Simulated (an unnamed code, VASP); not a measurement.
**Cross-check of C (amorphous carbon) between VASP and the unnamed code**

Wanted: the spread between two codes on one cell, functional and k mesh. Of the first pair: The structure shown is the start of the unnamed-code relaxation below; VASP solves that cell, so the two are compared at the walk's first step.

Program: the unnamed code. Level of theory: plane waves, with VASP 6.6.1 beside it; PBE. Results are calculated unless marked as measured.

## Step 1: Starting point

The cell holds 220 atoms: 220 C. Cell: a = 11.455 Å, b = 11.455 Å, c = 11.455 Å, α = 90.0°, β = 90.0°, γ = 90.0°. As first built, before any earlier steps moved the atoms or strained the cell (in the runner's words): 220 atoms (220 C) placed at random at 2.92 g/cm^3, melted at 6000 K for 10 ps at fixed volume with the Tersoff potential (Tersoff, Phys. Rev. B 39, 5566 (1989)). Quenched from 6000 K to 300 K at 100 K/ps and fixed volume, held 5 ps, then minimised at fixed cell.

## Step 2: unnamed code: relaxation, PBE

The unnamed code runs on its default PAW (the set named soft_2) files.

The two programs are compared at the cell with which this relaxation starts, whose forces are those of its first step.

Contents of input.yaml:

```yaml
crystal:
  lattice:
    - [11.4553, 0.0, 0.0]
    - [0.0, 11.4553, 0.0]
    - [0.0, 0.0, 11.4553]
  atoms:
    - { symbol: C, position: [0.19132, 0.93609, 0.59666] }
    - { symbol: C, position: [0.61259, 0.21159, 0.4017] }
    - { symbol: C, position: [0.74335, 0.95425, 0.80344] }
    - { symbol: C, position: [0.9331, 0.73611, 0.67499] }
    - { symbol: C, position: [0.07262, 0.39188, 0.4438] }
    - { symbol: C, position: [0.66913, 0.60376, 0.33143] }
    - { symbol: C, position: [0.70943, 0.07623, 0.82599] }
    - { symbol: C, position: [0.05256, 0.5239, 0.47753] }
    - { symbol: C, position: [0.51146, 0.89871, 0.12883] }
    - { symbol: C, position: [0.91965, 0.53692, 0.29084] }
    - { symbol: C, position: [0.34155, 0.96491, 0.38219] }
    - { symbol: C, position: [0.93302, 0.87397, 0.88907] }
    - { symbol: C, position: [0.93478, 0.52186, 0.4181] }
    - { symbol: C, position: [0.92719, 0.70095, 0.15096] }
    - { symbol: C, position: [0.53188, 0.99129, 0.6755] }
    - { symbol: C, position: [0.05586, 0.08571, 0.65024] }
    - { symbol: C, position: [0.22544, 0.663, 0.89903] }
    - { symbol: C, position: [0.04533, 0.88339, 0.36177] }
    - { symbol: C, position: [0.08452, 0.74414, 0.51331] }
    - { symbol: C, position: [0.66686, 0.49229, 0.72951] }
    - { symbol: C, position: [0.01412, 0.62691, 0.84241] }
    - { symbol: C, position: [0.52264, 0.10513, 0.92839] }
    - { symbol: C, position: [0.74722, 0.6068, 0.00869] }
    - { symbol: C, position: [0.67526, 0.23918, 0.96041] }
    - { symbol: C, position: [0.49336, 0.61338, 0.57092] }
    - { symbol: C, position: [0.57245, 0.91638, 0.0148] }
    - { symbol: C, position: [0.42182, 0.38038, 0.76413] }
    - { symbol: C, position: [0.26615, 0.37612, 0.55064] }
    - { symbol: C, position: [0.47683, 0.11168, 0.2572] }
    - { symbol: C, position: [0.75664, 0.9267, 0.68209] }
[... 184 atom lines left out ...]
    - { symbol: C, position: [0.58142, 0.42268, 0.029] }
    - { symbol: C, position: [0.12288, 0.05392, 0.77221] }
    - { symbol: C, position: [0.38872, 0.55056, 0.62326] }
    - { symbol: C, position: [0.66949, 0.35977, 0.70449] }
    - { symbol: C, position: [0.55818, 0.79762, 0.18847] }
    - { symbol: C, position: [0.65555, 0.47224, 0.3461] }
kpoints:
  mp_grid: { grid: [1, 1, 1] }
hamiltonian:
  xc: pbe
scf:
  occupations: { method: gaussian, width: 0.05 }
output:
  forces: true
relax:
  f_tol: 0.05
  max_steps: 198
```

The run is started by

```sh
dft run input.yaml --threads 4 --pin off --max-ram 8192MiB --backend cpu --events-out ev --progress --plain --runs-dir out
```

Numbers of over 12 decimals in the logs are rounded to 6 here.

What it wrote:

```text
Engine: dft, aarch64-unknown-linux-gnu
Pseudopotentials: kind: paw
Pseudopotential: C, paw, valence charge 4, recommended cutoff 420 eV (normal), C.paw
Functional definition: PBE
  parameter kappa = 0.804
  parameter beta = 0.066725
  exchange = pbe_x(kappa = kappa, mu = beta*pi^2/3)
  correlation = pbe_c(beta = beta)
Crystal: 220 atoms, lattice volume = 1503.209 Å³
Basis set: ecut = 420 eV, 29423 PW (Γ), exchange–correlation on 160×160×160 points (8 copies of the dense FFT grid, shifted against one another)
Bands: 660, of which v1, the nominal top of the filled ones, is band 440 counted from 1 (439 counted from 0)
Symmetry: 1 space group operations
Space group: P1 (ITA 1), of the structure as read, at distance tolerance 1.1e-4 Å
k-points: 1
Non-local potential: C, projectors of the file, l = 0: 2, l = 1: 2, l = 2: 1
PAW form: soft (Blöchl's): semilocal exchange-correlation on the pseudo side does not see the compensation charge
PAW one-centre angular grid: C, 110 points (default); XC on 64 Gauss nodes
Initial density: superposition of atomic densities (neutral atoms: chi_scale 0, normalization atom), corrected by the library's trained network
Initial wavefunctions: pseudopotential atomic-orbital guess
Functional: x = pbe(κ = 0.804, μ = 0.219515), c = pbe(β = 0.066725)
SCF iter   1: F=—  HF=-54995.585705 eV  |F-HF|=—  |Δ(HF+E_count)|=         —  Δρ=1.70e-2  dr2=1.05e1  ethr=1.77e-3  ⟨swp⟩=6.0  Hψ=2665  notcnv=0  defer=169
preconditioner: auto → Resta (q_TF=auto, 2.495 Å⁻¹)  ε∞=4.7  [insulator: Δε(μ)=0.078 eV  Ē_g=14.784 eV  σ=0.050 eV  W_gap=0.73  n_scr=388 (ndim 8)  ℏωp=28.4 eV  f_vac=0.002  D(μ)=32.74/eV (n_scr^D=202)  ε∞_Penn≈4.7]
SCF iter   2: F=—  HF=-54994.639292 eV  |F-HF|=—  |Δ(HF+E_count)|=   9.46e-1  Δρ=7.79e-3  dr2=2.05e0  ethr=1.19e-3  ⟨swp⟩=1.0  Hψ=759  notcnv=0  defer=173
SCF iter   3: F=—  HF=-54994.387137 eV  |F-HF|=—  |Δ(HF+E_count)|=   2.52e-1  Δρ=2.01e-3  dr2=6.27e-2  ethr=2.33e-4  ⟨swp⟩=3.0  Hψ=765  notcnv=0  defer=207
SCF iter   4: F=—  HF=-54994.380363 eV  |F-HF|=—  |Δ(HF+E_count)|=   6.77e-3  Δρ=6.18e-4  dr2=8.36e-3  ethr=7.13e-6  ⟨swp⟩=2.0  Hψ=801  notcnv=0  defer=207
SCF iter   5: F=—  HF=-54994.379998 eV  |F-HF|=—  |Δ(HF+E_count)|=   3.65e-4  Δρ=1.31e-4  dr2=2.83e-4  ethr=9.50e-7  ⟨swp⟩=1.0  Hψ=660  notcnv=0  defer=207
SCF iter   6: F=-54994.380049 eV  HF=-54994.380058 eV  |F-HF|=8.64e-6  |Δ(HF+E_count)|=   5.95e-5  Δρ=3.33e-5  dr2=2.32e-5  ethr=7.10e-9  ⟨swp⟩=2.0  Hψ=1986  notcnv=0
SCF 1 converged in 6 iterations: F = -54994.380049 eV  dr2 = 2.32e-5
  greatest PAW one-centre occupation: 0.694 electrons in one spin orbital (limit 2), on the C atom at site 171 (counted from 0), in its partial waves of l = 0
relax step   1: F+E_penalty+E_count = -54994.38004915 eV  Δ(F+E_penalty+E_count) = +0.000e0 eV  max|allowed force component| = 3.986e0 eV/Å  Δτ_max = 0.0000 Å  (6 SCF iters, dr2 threshold 6.25e-5 eV, accepted)
Initial density: handed on by an earlier stage of this run
Initial wavefunctions: those handed on with the density
iter 1 solved again at ethr=7.87e-4 eV; its pass at ethr=3.10e-3 eV (dr2=6.93e0 eV) is discarded
SCF iter   1: F=—  HF=-55011.997444 eV  |F-HF|=—  |Δ(HF+E_count)|=         —  Δρ=2.42e-2  dr2=6.94e0  ethr=7.87e-4  ⟨swp⟩=1.0  Hψ=2249  notcnv=0  defer=205
preconditioner: auto → Resta (q_TF=auto, 2.495 Å⁻¹)  ε∞=4.6  [insulator: Δε(μ)=0.051 eV  Ē_g=14.892 eV  σ=0.050 eV  W_gap=0.53  n_scr=388 (ndim 8)  ℏωp=28.4 eV  f_vac=0.002  D(μ)=37.27/eV (n_scr^D=250)  ε∞_Penn≈4.6]
SCF iter   2: F=—  HF=-55010.601186 eV  |F-HF|=—  |Δ(HF+E_count)|=    1.40e0  Δρ=1.18e-2  dr2=1.51e0  ethr=7.87e-4  ⟨swp⟩=3.0  Hψ=833  notcnv=0  defer=205
SCF iter   3: F=—  HF=-55010.240469 eV  |F-HF|=—  |Δ(HF+E_count)|=   3.61e-1  Δρ=1.31e-3  dr2=1.79e-2  ethr=1.72e-4  ⟨swp⟩=3.0  Hψ=834  notcnv=0  defer=205
SCF iter   4: F=—  HF=-55010.241626 eV  |F-HF|=—  |Δ(HF+E_count)|=   1.16e-3  Δρ=2.98e-4  dr2=1.50e-3  ethr=2.04e-6  ⟨swp⟩=2.0  Hψ=1070  notcnv=0  defer=205
SCF iter   5: F=—  HF=-55010.241750 eV  |F-HF|=—  |Δ(HF+E_count)|=   1.24e-4  Δρ=7.94e-5  dr2=1.41e-4  ethr=1.70e-7  ⟨swp⟩=2.0  Hψ=895  notcnv=0  defer=205
SCF iter   6: F=-55010.241766 eV  HF=-55010.241768 eV  |F-HF|=1.55e-6  |Δ(HF+E_count)|=   1.81e-5  Δρ=1.94e-5  dr2=8.36e-6  ethr=1.14e-8  ⟨swp⟩=1.0  Hψ=1560  notcnv=0
SCF 2 converged in 6 iterations: F = -55010.241766 eV  dr2 = 8.36e-6
  greatest PAW one-centre occupation: 0.698 electrons in one spin orbital (limit 2), on the C atom at site 171 (counted from 0), in its partial waves of l = 0
relax step   2: F+E_penalty+E_count = -55010.24176622 eV  Δ(F+E_penalty+E_count) = -1.586e1 eV  max|allowed force component| = 2.649e0 eV/Å  Δτ_max = 0.1978 Å  (6 SCF iters, dr2 threshold 1.00e-4 eV, accepted)
[... from here the SCF lines of each step are left out ...]
[...]
- { symbol: C, position: [0.687338, 0.070544, 0.276541] }
    - { symbol: C, position: [0.970458, 0.789329, 0.547090] }
    - { symbol: C, position: [0.905895, 0.107760, 0.449271] }
    - { symbol: C, position: [0.768315, 0.283539, 0.026899] }
    - { symbol: C, position: [0.983269, 0.431319, 0.100581] }
    - { symbol: C, position: [0.419166, 0.566155, 0.931989] }
    - { symbol: C, position: [0.679976, 0.584878, 0.117768] }
    - { symbol: C, position: [0.224345, 0.293998, 0.476219] }
    - { symbol: C, position: [0.292717, 0.836611, 0.345209] }
    - { symbol: C, position: [0.579411, 0.708391, 1.014342] }
    - { symbol: C, position: [0.233554, 0.628194, 0.397305] }
    - { symbol: C, position: [0.031946, 0.732022, 0.758566] }
    - { symbol: C, position: [0.537317, 0.134400, 0.703560] }
    - { symbol: C, position: [0.916626, 0.426940, 0.876860] }
    - { symbol: C, position: [0.707683, 0.030101, 0.030668] }
    - { symbol: C, position: [0.029570, 0.265225, 0.524412] }
    - { symbol: C, position: [0.404766, 0.018707, 0.270118] }
    - { symbol: C, position: [0.495198, 0.596714, 0.834304] }
    - { symbol: C, position: [0.148895, 0.043697, 0.215811] }
    - { symbol: C, position: [0.521943, 0.742363, 0.584382] }
    - { symbol: C, position: [0.175154, 0.833642, 0.179364] }
    - { symbol: C, position: [0.004294, 0.914140, 0.498769] }
    - { symbol: C, position: [0.275088, 0.539070, 0.328248] }
    - { symbol: C, position: [0.701703, 0.897619, -0.00620056] }
[...]
- { symbol: C, position: [0.860903, 0.782618, 0.337860] }
    - { symbol: C, position: [0.136734, 0.875186, 0.936493] }
    - { symbol: C, position: [0.593284, 0.450085, -0.024149] }
    - { symbol: C, position: [0.146258, 0.032681, 0.776365] }
    - { symbol: C, position: [0.404382, 0.548705, 0.624091] }
    - { symbol: C, position: [0.669709, 0.327177, 0.697433] }
    - { symbol: C, position: [0.577394, 0.785660, 0.150759] }
    - { symbol: C, position: [0.644877, 0.462397, 0.331013] }
```

The job ended after 15 min (4 threads of Arm Neoverse V2, shared host; peak memory 2.6 GiB).

Reading the cycles: dr2 is the Hartree energy of the density residual (eV), the measure of convergence; HF is the Harris–Foulkes estimate of the energy, which meets the free energy F at convergence.

## Step 3: VASP: single point, PBE, start cell, pair 1

The same cell, functional, mesh and smearing now go to VASP, with its own data sets.

Lines of VASP's logs that name or quote its potential files are left out.

Contents of INCAR:

```
SYSTEM = C
PREC = Accurate
ENCUT = 520
EDIFF = 1E-06
NELM = 120
ISMEAR = 0
SIGMA = 0.05
LREAL = Auto
ALGO = Normal
GGA = PE
NBANDS = 594
LORBIT = 11
LWAVE = .FALSE.
LCHARG = .FALSE.
ISIF = 2
LASPH = .TRUE.
GGA_COMPAT = .FALSE.
```

Contents of POSCAR:

```
C
1.0
   11.4553000000      0.0000000000      0.0000000000
    0.0000000000     11.4553000000      0.0000000000
    0.0000000000      0.0000000000     11.4553000000
C
220
Direct
    0.1913175561      0.9360907178      0.5966583154
    0.6125898056      0.2115876494      0.4017005229
    0.7433502396      0.9542482519      0.8034359641
    0.9330964706      0.7361134148      0.6749888698
    0.0726214067      0.3918797413      0.4438033050
    0.6691313191      0.6037641965      0.3314273742
    0.7094270774      0.0762267247      0.8259932084
    0.0525608234      0.5238972353      0.4775256868
    0.5114575786      0.8987106405      0.1288311960
    0.9196529118      0.5369217742      0.2908435397
    0.3415536913      0.9649070736      0.3821899034
    0.9330179044      0.8739710003      0.8890731801
    0.9347812803      0.5218632423      0.4181034106
    0.9271865425      0.7009506517      0.1509606907
    0.5318760748      0.9912878755      0.6755039152
    0.0558606060      0.0857070526      0.6502405000
    0.2254414987      0.6630031514      0.8990336351
    0.0453327281      0.8833902211      0.3617714071
    0.0845198292      0.7441359022      0.5133082503
    0.6668616274      0.4922874128      0.7295138495
    0.0141157368      0.6269063228      0.8424135553
    0.5226401753      0.1051303763      0.9283912250
    0.7472174452      0.6068020916      0.0086859358
    0.6752594869      0.2391818634      0.9604113380
    0.4933611516      0.6133841977      0.5709235027
    0.5724511798      0.9163793179      0.0147966443
    0.4218222133      0.3803828795      0.7641266488
    0.2661475474      0.3761228427      0.5506359502
    0.4768273201      0.1116775641      0.2571997241
    0.7566366660      0.9266976858      0.6820860213
[... 184 atom lines left out ...]
    0.5814164622      0.4226777125      0.0289996770
    0.1228776200      0.0539226384      0.7722102433
    0.3887196320      0.5505573839      0.6232573569
    0.6694892321      0.3597723325      0.7044861331
    0.5581783105      0.7976220614      0.1884717118
    0.6555480869      0.4722442887      0.3461018044
```

Contents of KPOINTS:

```
Automatic mesh
0
Gamma
1 1 1
0 0 0
```

PAW data sets: C (PBE family, release 64).

The run is started by

```sh
export OMP_NUM_THREADS=3
mpirun -np 1 vasp_gam
```

What it wrote:

```text
[banner, memory and clock lines left out]
running    1 mpi-ranks, on    1 nodes
[...]
Offloading initialized ...    1 GPUs detected
[...]
LDA part: xc-table for (Slater+PW92), standard interpolation
 POSCAR, INCAR and KPOINTS ok, starting setup
[...]
entering main loop
       N       E                     dE             d eps       ncg     rms          rms(c)
DAV:   1     0.596302082393E+04    0.59630E+04   -0.52614E+05  1196   0.152E+03
DAV:   2    -0.130146331251E+04   -0.72645E+04   -0.67917E+04  1518   0.343E+02
DAV:   3    -0.187975357264E+04   -0.57829E+03   -0.55749E+03  1432   0.933E+01
DAV:   4    -0.189640887667E+04   -0.16655E+02   -0.16512E+02  1440   0.165E+01
[...]
DAV:  19    -0.181719551589E+04   -0.68532E-05   -0.51145E-05  1360   0.117E-02    0.124E-02
DAV:  20    -0.181719551627E+04   -0.37784E-06   -0.11100E-05  1344   0.543E-03    0.752E-03
DAV:  21    -0.181719551650E+04   -0.23012E-06   -0.33255E-06   968   0.293E-03
   1 F= -.18171955E+04 E0= -.18171631E+04  d E =-.647731E-01
```

Hardware: 1 × NVIDIA H100 80GB HBM3 (shared with other runs) with 1 MPI rank × 3 threads of AMD EPYC 7R13 (Zen 3), shared host.

From OUTCAR (step 3):

```text
  FREE ENERGIE OF THE ION-ELECTRON SYSTEM (eV)
  ---------------------------------------------------
  free  energy   TOTEN  =     -1817.1955164969 eV

  energy  without entropy=    -1817.1307433868  energy(sigma->0) =    -1817.16312994
```

The run ends at a pressure of -0.97 GPa, with forces up to 5.0 eV/Å.

## Step 4: Comparison

Known differences besides the potentials themselves: the cutoff is 420 eV in the unnamed code and 520 eV in VASP (PREC = Accurate, projectors in real space). Total energies have different zeros and are not compared.

Forces on 10 of the 220 atoms, those with the largest forces and the largest differences (eV/Å; atoms numbered as in POSCAR):

```
atom         unnamed x, y, z            VASP x, y, z
 C27    2.746, -1.539, 2.546    2.770, -1.567, 2.545
 C29   -3.269, -1.921, 1.520   -3.275, -1.923, 1.535
C110    3.484, -1.534, 1.793    3.453, -1.521, 1.787
C119    -3.764, 1.188, 0.653    -3.746, 1.174, 0.634
C150   -2.951, -3.986, 0.260   -2.953, -4.008, 0.276
C152  -0.634, -0.043, -0.459  -0.665, -0.027, -0.478
C157     0.719, 0.378, 0.599     0.702, 0.353, 0.570
C196    3.180, 1.442, -1.801    3.179, 1.447, -1.794
C211    0.899, -1.185, 1.148    0.855, -1.195, 1.141
C215   0.804, -1.871, -3.520   0.807, -1.888, -3.530
```

The forces differ by 13 meV/Å r.m.s., which is 1.0 % of the r.m.s. force of 1.263 eV/Å (both taken over all components).

## Step 5: unnamed code: relaxation, PBE

This run makes the geometry at which the two programs are then compared.

The structure compared here is the end of the unnamed-code relaxation.

This is the run of step 2 again, met here at its other cell.

## Step 6: VASP: single point, PBE, relaxed atoms in a fixed cell, pair 2

The same cell, functional, mesh and smearing now go to VASP, with its own data sets.

INCAR is that of step 3.

Contents of POSCAR:

```
C
1.0
   11.4553000000      0.0000000000      0.0000000000
    0.0000000000     11.4553000000      0.0000000000
    0.0000000000      0.0000000000     11.4553000000
C
220
Direct
    0.2091600000      0.9464300000      0.5653300000
    0.6065300000      0.2171500000      0.3760900000
    0.7093500000      0.9623300000      0.7883500000
    0.9322300000      0.7782400000      0.6863000000
    0.0996400000      0.3261400000      0.4490300000
    0.6408000000      0.5973500000      0.3234000000
    0.7261000000      0.0918600000      0.8153400000
    0.0258400000      0.5564700000      0.4860500000
    0.5362400000      0.9120000000      0.1209900000
    0.9086800000      0.5270500000      0.2980800000
    0.3658300000      0.9504900000      0.3749800000
    0.9023200000      0.8886400000      0.8915700000
    0.9214500000      0.5104500000      0.4263800000
    0.9278000000      0.6703300000      0.1388800000
    0.5422700000      0.9922800000      0.6646600000
    0.0635000000      0.0777900000      0.6681000000
    0.2218000000      0.6565900000      0.8890000000
    0.0573200000      0.9024400000      0.3593600000
    0.0946500000      0.7414900000      0.5237400000
    0.6240700000      0.4816200000      0.7331100000
    0.0105800000      0.6245700000      0.8338400000
    0.5204700000      0.1002800000      0.9140700000
    0.7548600000      0.6525700000      0.0289600000
    0.6622200000      0.2448000000      0.9713600000
    0.4889700000      0.6181600000      0.5470900000
    0.5556800000      0.8950400000      0.9824400000
    0.4291500000      0.3887200000      0.7788900000
    0.2722100000      0.3837200000      0.5636000000
    0.4618800000      0.1228000000      0.2457200000
    0.7499000000      0.9563400000      0.6661900000
[... 184 atom lines left out ...]
    0.5932800000      0.4500800000      0.9758500000
    0.1462600000      0.0326800000      0.7763700000
    0.4043800000      0.5487100000      0.6240900000
    0.6697100000      0.3271800000      0.6974300000
    0.5773900000      0.7856600000      0.1507600000
    0.6448800000      0.4624000000      0.3310100000
```

KPOINTS is that of step 3.

What it wrote:

```text
[... set-up lines as in an earlier step ...]
 entering main loop
       N       E                     dE             d eps       ncg     rms          rms(c)
DAV:   1     0.601376143613E+04    0.60138E+04   -0.52579E+05  1188   0.152E+03
DAV:   2    -0.133496835611E+04   -0.73487E+04   -0.68557E+04  1494   0.344E+02
DAV:   3    -0.192932095224E+04   -0.59435E+03   -0.57940E+03  1472   0.937E+01
DAV:   4    -0.194602770501E+04   -0.16707E+02   -0.16560E+02  1440   0.167E+01
[...]
DAV:  20    -0.186716894948E+04   -0.49131E-05   -0.67705E-05  1416   0.126E-02    0.152E-02
DAV:  21    -0.186716895032E+04   -0.84141E-06   -0.15303E-05  1392   0.612E-03    0.730E-03
DAV:  22    -0.186716895050E+04   -0.17715E-06   -0.31018E-06   984   0.274E-03
   1 F= -.18671690E+04 E0= -.18671473E+04  d E =-.433929E-01
```

Parts of OUTCAR (step 6):

```text
  FREE ENERGIE OF THE ION-ELECTRON SYSTEM (eV)
  ---------------------------------------------------
  free  energy   TOTEN  =     -1867.1689505003 eV

  energy  without entropy=    -1867.1255575552  energy(sigma->0) =    -1867.14725403
```

The run ends at a pressure of -6.72 GPa, with forces up to 0.073 eV/Å.

## Step 7: Differences

The largest component of a force difference here is 64 meV/Å.

## Step 8: Summary of results

- r.m.s. force difference (single point, PBE, start cell, pair 1): 1.0 % of the r.m.s. force
- r.m.s. force difference (single point, PBE, relaxed atoms in a fixed cell, pair 2): 16 meV/Å

What this shows: The r.m.s. force difference is 16 meV/Å (single point, PBE, relaxed atoms in a fixed cell, pair 2), beyond the 12 meV/Å picked in this series as the mark of a large difference. What causes the difference of the single point, PBE, relaxed atoms in a fixed cell, pair 2 pair stays open here. Such differences can come from data sets, numerical settings and the points named under the comparisons, not from the functional's error against experiment.

[Lines on the potential files, build, host, timing and source positions are cut from VASP's logs without a mark.]

[Logs are printed without paths, hosts, clocks, repeated set-up lines and the standing remarks that a program may print on its own settings, such as how far it seeks lower states.]

[Hosts, paths, dates, database ids (printed as entryN), source tags and the programs' standing remarks are cut or masked in the printed files.]

[VASP runs that did not converge can be left out without a line of their own.]
